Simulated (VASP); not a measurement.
# NbCuSe2 (P6_3mc) in VASP: a series of runs

NbCuSe2 is run at these levels: PBEsol; tasks: single point.

Everything below comes from runs of VASP 6.6.1. Logs are shortened: lines on timing, memory, paths and dates and some standing lists are left out, and cuts for length are marked.

### Step 1. The cell of the first run

Symmetry: P6_3mc, No. 186, hexagonal system. Conventional cell: a = 3.577 Å, b = 3.577 Å, c = 13.922 Å, α = 90.00°, β = 90.00°, γ = 120.00°. Within 3.5 Å of Nb (site symmetry 3m) lie 6 Se at 2.63 to 2.67 Å and 1 Cu at 2.98 Å. Within 3.1 Å of Cu (site symmetry 3m) lie 4 Se at 2.35 to 2.44 Å and 1 Nb at 2.98 Å. Se (site symmetry 3m) has 3 Cu at 2.44 Å and 3 Nb at 2.67 Å within 3.2 Å. Within 3.1 Å of Se (site symmetry 3m) lie 1 Cu at 2.35 Å and 3 Nb at 2.63 Å.

### Step 2. Single point, PBEsol

INCAR

```
PREC = Accurate
ENCUT = 520
EDIFF = 1E-6
ISMEAR = -1
SIGMA = 0.1
LREAL = False
LASPH = True
NELM = 100
ALGO = Normal
ISIF = 2
LWAVE = False
LCHARG = False
GGA = PS
NBANDS = 46
```

KPOINTS

```
regular mesh
0
Gamma
  8 8 2
```

POSCAR

```
NbCuSe2
1.0
    3.5766840000      0.0000000000      0.0000000000
   -1.7883420000      3.0975000000      0.0000000000
    0.0000000000      0.0000000000     13.9223260000
Nb Cu Se
2 2 4
Direct
    0.6666666667      0.3333333333      0.7468530000
    0.3333333333      0.6666666667      0.2468530000
    0.6666666667      0.3333333333      0.9612140000
    0.3333333333      0.6666666667      0.4612140000
    0.6666666667      0.3333333333      0.3680850000
    0.3333333333      0.6666666667      0.6298480000
    0.3333333333      0.6666666667      0.8680850000
    0.6666666667      0.3333333333      0.1298480000
```

Potentials or basis: VASP PAW PBE potentials, release 64 (Nb_sv, Cu, Se).

The run is started by

```console
$ cat potpaw_PBE.64/Nb_sv/POTCAR potpaw_PBE.64/Cu/POTCAR potpaw_PBE.64/Se/POTCAR > POTCAR
$ mpirun -np 1 vasp_std > vasp.out
```

OUTCAR:

```text
PREC = Accurate
   ENCUT = 520
   EDIFF = 1E-6
   ISMEAR = -1
   LREAL = False
   LASPH = True
   NELM = 100
   ISIF = 2
   GGA = PS

 ion  position               nearest neighbor table
   1  0.667  0.333  0.747-   6 2.63   6 2.63   6 2.63   7 2.67   7 2.67   7 2.67
   2  0.333  0.667  0.247-   8 2.63   8 2.63   8 2.63   5 2.67   5 2.67   5 2.67
   3  0.667  0.333  0.961-   8 2.35   7 2.44   7 2.44   7 2.44
   4  0.333  0.667  0.461-   6 2.35   5 2.44   5 2.44   5 2.44
   5  0.667  0.333  0.368-   4 2.44   4 2.44   4 2.44   2 2.67   2 2.67   2 2.67
   6  0.333  0.667  0.630-   4 2.35   1 2.63   1 2.63   1 2.63
   7  0.333  0.667  0.868-   3 2.44   3 2.44   3 2.44   1 2.67   1 2.67   1 2.67
   8  0.667  0.333  0.130-   3 2.35   2 2.63   2 2.63   2 2.63

  LATTYP: Found a hexagonal cell.
 ALAT       =     3.5766840000
 C/A-ratio  =     3.8925233540

  Lattice vectors:

 A1 = (   3.5766840000,   0.0000000000,   0.0000000000)
 A2 = (  -1.7883420000,   3.0975000000,   0.0000000000)
 A3 = (   0.0000000000,   0.0000000000,  13.9223260000)

Analysis of symmetry for initial positions (statically):
=====================================================================
 Subroutine PRICEL returns:
 Original cell was already a primitive cell.

 Routine SETGRP: Setting up the symmetry group for a
 hexagonal supercell.

 Subroutine GETGRP returns: Found 12 space group operations
 (whereof  6 operations were pure point group operations)
 out of a pool of 24 trial point group operations.

The static configuration has the point symmetry C_3v.
 The point group associated with its full space group is C_6v.

Analysis of symmetry for dynamics (positions and initial velocities):
=====================================================================
 Subroutine PRICEL returns:
 Original cell was already a primitive cell.

 Routine SETGRP: Setting up the symmetry group for a
 hexagonal supercell.

 Subroutine GETGRP returns: Found 12 space group operations
 (whereof  6 operations were pure point group operations)
 out of a pool of 24 trial point group operations.

The dynamic configuration has the point symmetry C_3v.
 The point group associated with its full space group is C_6v.

 Subroutine INISYM returns: Found 12 space group operations
 (whereof  6 operations are pure point group operations),
 and found     1 'primitive' translations

----------------------------------------------------------------------------------------
[... 105 lines left out ...]
   NFREE  =      0    steps in history (QN), initial steepest desc. (CG)
   ISIF   =      2    stress and relaxation
   ISYM   =      2    0-nonsym 1-usesym 2-fastsym
   POTIM  = 0.5000    time-step for ionic-motion
   TEBEG  =    0.0;   TEEND  =   0.0 temperature during run
   PSTRESS=    0.0 pullay stress
   NELECT =      72.0000    total number of electrons
   NUPDOWN=      -1.0000    fix difference up-down
   EMIN   =  10.00;   EMAX   =-10.00  energy-range for DOS
   EFERMI =   0.00;   METHOD = LEGACY
   ISMEAR =    -1;   SIGMA  =   0.10  broadening in eV -4-tet -1-fermi 0-gaus
   EFERMI_NEDOS =   21; number of points for ismear=-14 and -15
   IALGO  =     38    algorithm
   IMIX   =      4    mixing-type and parameters
     AMIX     =   0.40;   BMIX     =  1.00
     AMIX_MAG =   1.60;   BMIX_MAG =  1.00
  volume/ion in A,a.u.               =      19.28       130.11
  Fermi-wavevector in a.u.,A,eV,Ry     =   1.269944  2.399845 21.942888  1.612757
  Thomas-Fermi vector in A             =   2.402958
   LORBIT       =      0    0 simple, 1 ext, 2 COOP (PROOUT), +10 PAW based schemes
   GGA     = PS    functional components
   LHFCALC =     F    Hartree Fock is set to
   AEXX    =    0.0000 exact exchange contribution
   IVDW    =     0    specifies the selected vdW correction
   LEPSILON=     F    determine dielectric tensor
   LRPA    =     F    only Hartree local field effects (RPA)
 non-spin polarized calculation
  energy-cutoff  :      520.00
  volume of cell :      154.24
 maximum number of plane-waves:      4204
 NGX is ok and might be reduce to    28
   NGX = 13   NGY = 13   NGZ = 51

 number of electron      72.0000006 magnetization

 Free energy of the ion-electron system (eV)
  ---------------------------------------------------
  ext. energy  EPLUGINS =         0.00000000
  ---------------------------------------------------
  free energy    TOTEN  =       -50.83229512 eV

  energy without entropy =      -50.81135389  energy(sigma->0) =      -50.82182451

 E-fermi :   7.0455     XC(G=0): -10.8793

 val. band max:        6.9347110740   @ k =   0.0000   0.0000   0.5000
 cond. band min:       7.2554539939   @ k =   0.1250   0.1250   0.0000
 fundamental gap:      0.3207429199
 Fermi energy:         7.0455153233

 k-point     1 :       0.0000    0.0000    0.0000
  band No.  band energies     occupation
      1     -48.7538      2.00000
      2     -48.7538      2.00000
      3     -24.9157      2.00000
      4     -24.9156      2.00000
      5     -24.7559      2.00000
      6     -24.7559      2.00000
[... 969 lines left out ...]
     45      11.0354      0.00000
     46      11.0546      0.00000

------------------------ aborting loop because EDIFF is reached ----------------------------------------

  FORCE on cell =-STRESS in cart. coord.  units (eV):
  Direction    XX          YY          ZZ          XY          YZ          ZX
  --------------------------------------------------------------------------------------
  -------------------------------------------------------------------------------------
  Total       -4.6725331     -4.6725355     -5.7117518      0.0000000      0.0000000      0.0000000
  in kB      -48.5354750    -48.5354999    -59.3302562      0.0000000      0.0000000      0.0000000
  external PRESSURE =     -52.1337437 kB  Pullay stress =       0.0000000 kB

 VOLUME and BASIS-vectors are now :
 -----------------------------------------------------------------------------
  energy-cutoff  :      520.00
  volume of cell :      154.24
      direct lattice vectors                 reciprocal lattice vectors
     3.576684000  0.000000000  0.000000000     0.279588580  0.161420500  0.000000000
    -1.788342000  3.097500000  0.000000000     0.000000000  0.322841001  0.000000000
     0.000000000  0.000000000 13.922326000     0.000000000  0.000000000  0.071827078

 POSITION                                       TOTAL-FORCE (eV/Angst)
 -----------------------------------------------------------------------------------
      1.78834      1.03250     10.39793        -0.000000      0.000000     -0.006698
     -0.00000      2.06500      3.43677         0.000000     -0.000000     -0.006698
      1.78834      1.03250     13.38233        -0.000000      0.000000     -0.035617
     -0.00000      2.06500      6.42117         0.000000     -0.000000     -0.035617
      1.78834      1.03250      5.12460         0.000000      0.000000     -0.125969
     -0.00000      2.06500      8.76895         0.000000      0.000000      0.168284
     -0.00000      2.06500     12.08576        -0.000000      0.000000     -0.125969
      1.78834      1.03250      1.80779        -0.000000     -0.000000      0.168284
 -----------------------------------------------------------------------------------
    total drift:                               -0.000001     -0.000001     -0.002525

  FREE ENERGIE OF THE ION-ELECTRON SYSTEM (eV)
  ---------------------------------------------------
  free  energy   TOTEN  =       -50.8322951179 eV

  energy  without entropy=      -50.8113538941  energy(sigma->0) =      -50.82182451
```

OSZICAR:

```text
N       E                     dE             d eps       ncg     rms          rms(c)
DAV:   1     0.878708196032E+03    0.87871E+03   -0.32300E+04  1840   0.174E+03
DAV:   2     0.787516911115E+02   -0.79996E+03   -0.77350E+03  1882   0.520E+02
DAV:   3    -0.408870838242E+02   -0.11964E+03   -0.11559E+03  2538   0.210E+02
DAV:   4    -0.537291145591E+02   -0.12842E+02   -0.12609E+02  3320   0.617E+01
DAV:   5    -0.545844794389E+02   -0.85536E+00   -0.84625E+00  3272   0.160E+01    0.164E+01
DAV:   6    -0.536367934048E+02    0.94769E+00   -0.58541E+01  3050   0.121E+02    0.118E+01
DAV:   7    -0.506899047878E+02    0.29469E+01   -0.14691E+01  2626   0.860E+01    0.398E+00
DAV:   8    -0.508821594916E+02   -0.19225E+00   -0.36916E+00  3050   0.124E+01    0.233E+00
DAV:   9    -0.508310957780E+02    0.51064E-01   -0.34252E-01  2824   0.103E+01    0.650E-01
DAV:  10    -0.508335816074E+02   -0.24858E-02   -0.46792E-02  2944   0.185E+00    0.427E-01
DAV:  11    -0.508322759442E+02    0.13057E-02   -0.21737E-02  2808   0.288E+00    0.139E-01
DAV:  12    -0.508323423504E+02   -0.66406E-04   -0.40556E-03  2744   0.127E+00    0.780E-02
DAV:  13    -0.508322777612E+02    0.64589E-04   -0.69014E-04  2928   0.533E-01    0.230E-02
DAV:  14    -0.508322920750E+02   -0.14314E-04   -0.14608E-04  2880   0.133E-01    0.908E-03
DAV:  15    -0.508322944315E+02   -0.23565E-05   -0.19141E-05  2720   0.341E-02    0.373E-03
DAV:  16    -0.508322951179E+02   -0.68647E-06   -0.26642E-06  1848   0.229E-02
   1 F= -.50832295E+02 E0= -.50821825E+02  d E =-.209412E-01
```

Wall time 97 s (1 thread of Intel Xeon 6975P-C (Granite Rapids), shared host); peak memory 0.34 GiB.

Results:

* Free energy: -50.8323 eV
* Pressure: -5.2 GPa
* Largest force: 0.168 eV/Å
* Band gap on the k mesh: zero (band 36 reaches 7.27 eV, above the bottom of band 37 at 7.26 eV)

Forces in eV/Å, atoms in the order of the input:
```
Nb   0.000  0.000 -0.007
Nb   0.000  0.000 -0.007
Cu   0.000  0.000 -0.036
Cu   0.000  0.000 -0.036
Se   0.000  0.000 -0.126
Se   0.000  0.000  0.168
Se   0.000  0.000 -0.126
Se   0.000  0.000  0.168
```

Levels at points of the mesh, in eV from the Fermi level:
```
           k point  band 32  band 33  band 34  band 35  band 36  band 37  band 38  band 39  band 40  band 41
(0.00, 0.00, 0.00)    -1.83    -1.70    -1.70    -1.01     0.22     1.35     1.35     1.37     1.37     1.52
(0.50, 0.00, 0.00)    -2.42    -2.24    -1.58    -1.55    -1.38     1.10     1.30     1.36     1.37     1.70
(0.00, 0.00, 0.50)    -1.85    -1.85    -1.85    -0.11    -0.11     1.36     1.36     1.36     1.36     1.72
(0.50, 0.00, 0.50)    -2.55    -1.85    -1.85    -1.44    -1.44     1.33     1.33     1.37     1.37     1.57
```

Caveat: the PAW data sets were made with another functional, which shifts forces and pressure a little.

### Step 3. Single point, PBEsol

INCAR

```
SYSTEM = NbCuSe2
PREC = Accurate
ENCUT = 520
EDIFF = 1E-6
ISMEAR = -1
SIGMA = 0.1
LREAL = .FALSE.
LASPH = .TRUE.
NELM = 100
ALGO = Normal
ISIF = 2
LWAVE = .FALSE.
LCHARG = .TRUE.
GGA = PS
LELF = .TRUE.
LVHAR = .TRUE.
NBANDS = 46
```

KPOINTS

```
Automatic mesh
0
G
  8 8 2
  0 0 0
```

POSCAR is that of step 2.

Potentials or basis: VASP PAW PBE potentials, release 64 (Nb_sv, Cu, Se).

The run is started by

```console
$ cat potpaw_PBE.64/Nb_sv/POTCAR potpaw_PBE.64/Cu/POTCAR potpaw_PBE.64/Se/POTCAR > POTCAR
$ mpirun -np 1 vasp_std > vasp.out
```

OUTCAR:

```text
SYSTEM = NbCuSe2
   PREC = Accurate
   ENCUT = 520
   EDIFF = 1E-6
   ISMEAR = -1
   LREAL = .FALSE.
   LASPH = .TRUE.
   NELM = 100
   ISIF = 2
   GGA = PS

 ion  position               nearest neighbor table
   1  0.667  0.333  0.747-   6 2.63   6 2.63   6 2.63   7 2.67   7 2.67   7 2.67
   2  0.333  0.667  0.247-   8 2.63   8 2.63   8 2.63   5 2.67   5 2.67   5 2.67
   3  0.667  0.333  0.961-   8 2.35   7 2.44   7 2.44   7 2.44
   4  0.333  0.667  0.461-   6 2.35   5 2.44   5 2.44   5 2.44
   5  0.667  0.333  0.368-   4 2.44   4 2.44   4 2.44   2 2.67   2 2.67   2 2.67
   6  0.333  0.667  0.630-   4 2.35   1 2.63   1 2.63   1 2.63
   7  0.333  0.667  0.868-   3 2.44   3 2.44   3 2.44   1 2.67   1 2.67   1 2.67
[... 1190 lines left out ...]
  external PRESSURE =     -52.1337437 kB  Pullay stress =       0.0000000 kB

 VOLUME and BASIS-vectors are now :
 -----------------------------------------------------------------------------
  energy-cutoff  :      520.00
  volume of cell :      154.24
      direct lattice vectors                 reciprocal lattice vectors
     3.576684000  0.000000000  0.000000000     0.279588580  0.161420500  0.000000000
    -1.788342000  3.097500000  0.000000000     0.000000000  0.322841001  0.000000000
     0.000000000  0.000000000 13.922326000     0.000000000  0.000000000  0.071827078

 POSITION                                       TOTAL-FORCE (eV/Angst)
 -----------------------------------------------------------------------------------
      1.78834      1.03250     10.39793        -0.000000      0.000000     -0.006698
     -0.00000      2.06500      3.43677         0.000000     -0.000000     -0.006698
      1.78834      1.03250     13.38233        -0.000000      0.000000     -0.035617
     -0.00000      2.06500      6.42117         0.000000     -0.000000     -0.035617
      1.78834      1.03250      5.12460         0.000000      0.000000     -0.125969
     -0.00000      2.06500      8.76895         0.000000      0.000000      0.168284
     -0.00000      2.06500     12.08576        -0.000000      0.000000     -0.125969
      1.78834      1.03250      1.80779        -0.000000     -0.000000      0.168284
 -----------------------------------------------------------------------------------
    total drift:                               -0.000001     -0.000001     -0.002525

  FREE ENERGIE OF THE ION-ELECTRON SYSTEM (eV)
  ---------------------------------------------------
  free  energy   TOTEN  =       -50.8322951179 eV

  energy  without entropy=      -50.8113538941  energy(sigma->0) =      -50.82182451
```

stdout:

```text
POSCAR found type information on POSCAR NbCuSe
 POSCAR found :  3 types and       8 ions
 scaLAPACK will be used
 -----------------------------------------------------------------------------
|                                                                             |
|                                                                             |
|     You enforced a specific xc type in the INCAR file but a different       |
|     I HOPE YOU KNOW WHAT YOU ARE DOING!                                     |
|                                                                             |
 -----------------------------------------------------------------------------

 LDA part: xc-table for (Slater+PW92), standard interpolation
 POSCAR, INCAR and KPOINTS ok, starting setup
 FFT: planning ... GRIDC
 FFT: planning ... GRID_SOFT
 FFT: planning ... GRID
 WAVECAR not read
 entering main loop
```

Wall time 1.8 min (1 thread of Intel Xeon 6975P-C (Granite Rapids), shared host); peak memory 0.34 GiB.

Results:

- Free energy: -50.8323 eV
- Pressure: -5.2 GPa
- Largest force: 0.168 eV/Å
- Band gap on the k mesh: zero (band 36 reaches 7.27 eV, above the bottom of band 37 at 7.26 eV)

Forces in eV/Å, atoms in the order of the input:
```
Nb   0.000  0.000 -0.007
Nb   0.000  0.000 -0.007
Cu   0.000  0.000 -0.036
Cu   0.000  0.000 -0.036
Se   0.000  0.000 -0.126
Se   0.000  0.000  0.168
Se   0.000  0.000 -0.126
Se   0.000  0.000  0.168
```

Stress tensor (GPa, compression positive):
```
-4.85  0.00  0.00
 0.00 -4.85  0.00
 0.00  0.00 -5.93
```

Caveat: the PAW data sets were made with another functional, which shifts forces and pressure a little. With open d or f shells a metallic result of PBEsol can be an artefact of self-interaction; +U or a hybrid may open a gap.
